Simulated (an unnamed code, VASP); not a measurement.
# Te24Mo11W (Mo0.91W0.09Te2, orthorhombic Td) in two plane-wave programs, part 2 of 2

Wanted: the spread between two codes on one cell, functional and k mesh. The cell is invented: As first built, before any earlier steps moved the atoms or strained the cell (in the runner's words): 3x1x1 conventional cells of the Te2W type (36 atoms: 11 Mo, 24 Te, 1 W); Mo/W share their sites, the best of 600 random draws by like-pair counts in two shells; start lattice of Te2W; atoms moved at random by 0.02 A. It may not be a known or stable phase. The structure shown is the end of the unnamed-code relaxation below.

VASP 6.6.1 and the unnamed code.

So far: Set-up; the unnamed code: relaxation, PBE.

## 3. VASP: single point, PBE

Level of this step: PBE, no spin polarisation; plane waves and PAW (Mo_sv, Te, W); invented cell (VASP).

The same cell, functional, mesh and smearing now go to VASP, with its own data sets.

Lines of VASP's logs that name or quote its potential files are left out.

The input, INCAR:

```
SYSTEM = Te24Mo11W
PREC = Accurate
ENCUT = 600
EDIFF = 1E-06
NELM = 120
ISMEAR = 1
SIGMA = 0.15
LREAL = Auto
ALGO = Normal
GGA = PE
NBANDS = 180
LASPH = .TRUE.
LORBIT = 11
LWAVE = .FALSE.
LCHARG = .FALSE.
ISIF = 2
ISYM = 0
GGA_COMPAT = .FALSE.
EFERMI = MIDGAP
KPAR = 4
```

The input, POSCAR:

```
Te24Mo11W
1.0
   10.4304600000     -0.0002000000      0.0002700000
   -0.0001200000      6.3657200000     -0.0042700000
    0.0003600000     -0.0095700000     15.5382500000
Mo Te W
11 24 1
Direct
    0.9998200000      0.4546400000      0.0134500000
    0.1664900000      0.0934100000      0.0002200000
    0.0000100000      0.9061500000      0.5002500000
    0.3331600000      0.4546500000      0.0134600000
    0.5004900000      0.5451400000      0.5137000000
    0.4998400000      0.0934200000      0.0002300000
    0.3325900000      0.9061700000      0.5002600000
    0.6665000000      0.4546400000      0.0134700000
    0.8320900000      0.5451400000      0.5136900000
    0.8331500000      0.0934100000      0.0002300000
    0.6662900000      0.9062500000      0.5004600000
    0.1665100000      0.7028900000      0.9122800000
    0.9995900000      0.2970900000      0.4126000000
    0.9990100000      0.6494300000      0.6406200000
    0.1664800000      0.3509600000      0.1401300000
    0.1663000000      0.1564300000      0.6016500000
    0.9998100000      0.8450900000      0.1013700000
    0.9998300000      0.1968100000      0.8735600000
    0.1663100000      0.8022800000      0.3729100000
    0.4998400000      0.7028900000      0.9123100000
    0.3330100000      0.2970600000      0.4126000000
    0.3335700000      0.6494700000      0.6406400000
    0.4998200000      0.3510100000      0.1401400000
    0.4996300000      0.1552100000      0.6015800000
    0.3331500000      0.8451200000      0.1013800000
    0.3331900000      0.1968300000      0.8735700000
    0.4997800000      0.8019600000      0.3737900000
    0.8331600000      0.7029200000      0.9123000000
    0.6663000000      0.2962500000      0.4122500000
    0.6662900000      0.6500600000      0.6405800000
    0.8331600000      0.3509500000      0.1401400000
    0.8329500000      0.1551900000      0.6015700000
    0.6664800000      0.8451000000      0.1014000000
    0.6665000000      0.1968500000      0.8735600000
    0.8328200000      0.8019900000      0.3737800000
    0.1663200000      0.5471700000      0.5136800000
```

The input, KPOINTS:

```
Points of the shifted mesh
16
Reciprocal
 0.2500000000  0.1250000000  0.2500000000 1
 0.2500000000  0.1250000000  0.7500000000 1
 0.2500000000  0.3750000000  0.2500000000 1
 0.2500000000  0.3750000000  0.7500000000 1
 0.2500000000  0.6250000000  0.2500000000 1
 0.2500000000  0.6250000000  0.7500000000 1
 0.2500000000  0.8750000000  0.2500000000 1
 0.2500000000  0.8750000000  0.7500000000 1
 0.7500000000  0.1250000000  0.2500000000 1
 0.7500000000  0.1250000000  0.7500000000 1
 0.7500000000  0.3750000000  0.2500000000 1
 0.7500000000  0.3750000000  0.7500000000 1
 0.7500000000  0.6250000000  0.2500000000 1
 0.7500000000  0.6250000000  0.7500000000 1
 0.7500000000  0.8750000000  0.2500000000 1
 0.7500000000  0.8750000000  0.7500000000 1
```

The projector-augmented-wave data sets are Mo_sv, Te and W (PBE family, release 64).

Started as:

```
$ mpirun -np 4 vasp_std
```

Numbers of over 12 decimals in the logs are rounded to 6 here.

The program printed:

```text
[banner, memory and clock lines left out]
running    4 mpi-ranks, on    1 nodes
[...]
LDA part: xc-table for (Slater+PW92), standard interpolation
 POSCAR, INCAR and KPOINTS ok, starting setup
[...]
entering main loop
       N       E                     dE             d eps       ncg     rms          rms(c)
DAV:   1     0.266431976585E+04    0.26643E+04   -0.16280E+05  6832   0.167E+03
DAV:   2    -0.273598468214E+01   -0.26671E+04   -0.25946E+04  6932   0.355E+02
DAV:   3    -0.214755432012E+03   -0.21202E+03   -0.20386E+03  7136   0.871E+01
DAV:   4    -0.224982169666E+03   -0.10227E+02   -0.10066E+02  7192   0.169E+01
[...]
DAV:  20    -0.217574043543E+03    0.18595E-05   -0.15415E-05  6800   0.114E-02    0.214E-02
DAV:  21    -0.217574041856E+03    0.16867E-05   -0.84950E-06  6592   0.723E-03    0.673E-03
DAV:  22    -0.217574041854E+03    0.23101E-08   -0.55365E-07  3488   0.200E-03
   1 F= -.21757404E+03 E0= -.21758872E+03  d E =0.440360E-01
```

Parts of OUTCAR (step 3):

```text
  Total       -0.4581345     -0.2608489      0.3233084     -0.0171732     -0.0327452      0.0146423
  in kB       -0.7114603     -0.4050855      0.5020820     -0.0266691     -0.0508517      0.0227388
  external PRESSURE =      -0.2048213 kB  Pullay stress =       0.0000000 kB

 POSITION                                       TOTAL-FORCE (eV/Angst)
 -----------------------------------------------------------------------------------
     10.42853      2.89378      0.20732        -0.001671      0.006778      0.002483
      1.73656      0.59459      0.00306        -0.001704     -0.006580     -0.005433
      0.00018      5.76351      7.76914         0.013128     -0.007796      0.004126
      3.47496      2.89398      0.20729        -0.001890      0.006523      0.002004
      5.22046      3.46519      7.97981        -0.014484     -0.002396     -0.000008
      5.21355      0.59458      0.00331        -0.001778     -0.006387     -0.003669
      3.46914      5.76357      7.76939        -0.017413     -0.009320      0.003663
      6.95185      2.89385      0.20754        -0.002062      0.007014      0.000776
      8.67920      3.46513      7.97974         0.012731     -0.002450      0.000198
      8.69013      0.59445      0.00340        -0.002466     -0.006186     -0.006041
      6.94978      5.76401      7.77258        -0.002010      0.007069     -0.004734
      1.73702      4.46564     14.17228        -0.002535      0.009577     -0.009875
     10.42630      1.88704      6.41008         0.018976      0.016570      0.009761
     10.42029      4.12776      9.95161         0.034878      0.001401     -0.031311
[...]
-----------------------------------------------------------------------------------
    total drift:                                0.062783     -0.044631      0.097746

  FREE ENERGIE OF THE ION-ELECTRON SYSTEM (eV)
  ---------------------------------------------------
  free  energy   TOTEN  =      -217.5740418538 eV

  energy  without entropy=     -217.6180778135  energy(sigma->0) =     -217.58872051

[... 3 further parts left out ...]
[key lines of the parts left out:]
E-fermi :   6.6165
```

This run has no spin polarisation, so a moment on Mo and W, if there is one, isn't seen. The gap is read on the k-mesh alone, so it is an upper bound where the band edges lie off the mesh. The gap is under twice the smearing width, so the edge states are partly filled and the run can't tell a small gap from a semimetal. The data set W keeps the semicore shell frozen, which is cheaper and a little less accurate. Methfessel-Paxton smearing is not meant for a cell with a gap.

## 4. Differences

Known differences besides the potentials themselves: the data sets hold 566 valence electrons in the unnamed code (on PAW files that the input asks for by source) and 304 in VASP; the cutoff is 760 eV in the unnamed code and 600 eV in VASP (PREC = Accurate, projectors in real space); the unnamed code's pressure holds a Pulay correction, VASP's none. Total energies have different zeros and are not compared.

Compared:

```
      quantity  unnamed  VASP  difference
pressure (GPa)    0.04  -0.02       +0.06
```

The largest component of a force difference here is 41 meV/Å.

## 5. Outcome

- r.m.s. force difference (single point, PBE): 12 meV/Å

**Reading.** The r.m.s. force difference is 12 meV/Å (single point, PBE), at about the 12 meV/Å picked in this series as the mark of a large difference. The data sets hold unlike numbers of valence electrons (566 in the unnamed code and 304 in VASP), so part of the differences may come from the potentials. What causes the difference of the single point, PBE pair stays open here. Such differences can come from data sets, numerical settings and the points named under the comparisons, not from the functional's error against experiment.

[Lines on the potential files, build, host, timing and source positions are cut from VASP's logs without a mark.]

[Logs are printed without paths, hosts, clocks, repeated set-up lines and the standing remarks that a program may print on its own settings, such as how far it seeks lower states.]

[Hosts, paths, dates, database ids (printed as entryN), source tags and the programs' standing remarks are cut or masked in the printed files.]

[VASP runs that did not converge can be left out without a line of their own.]
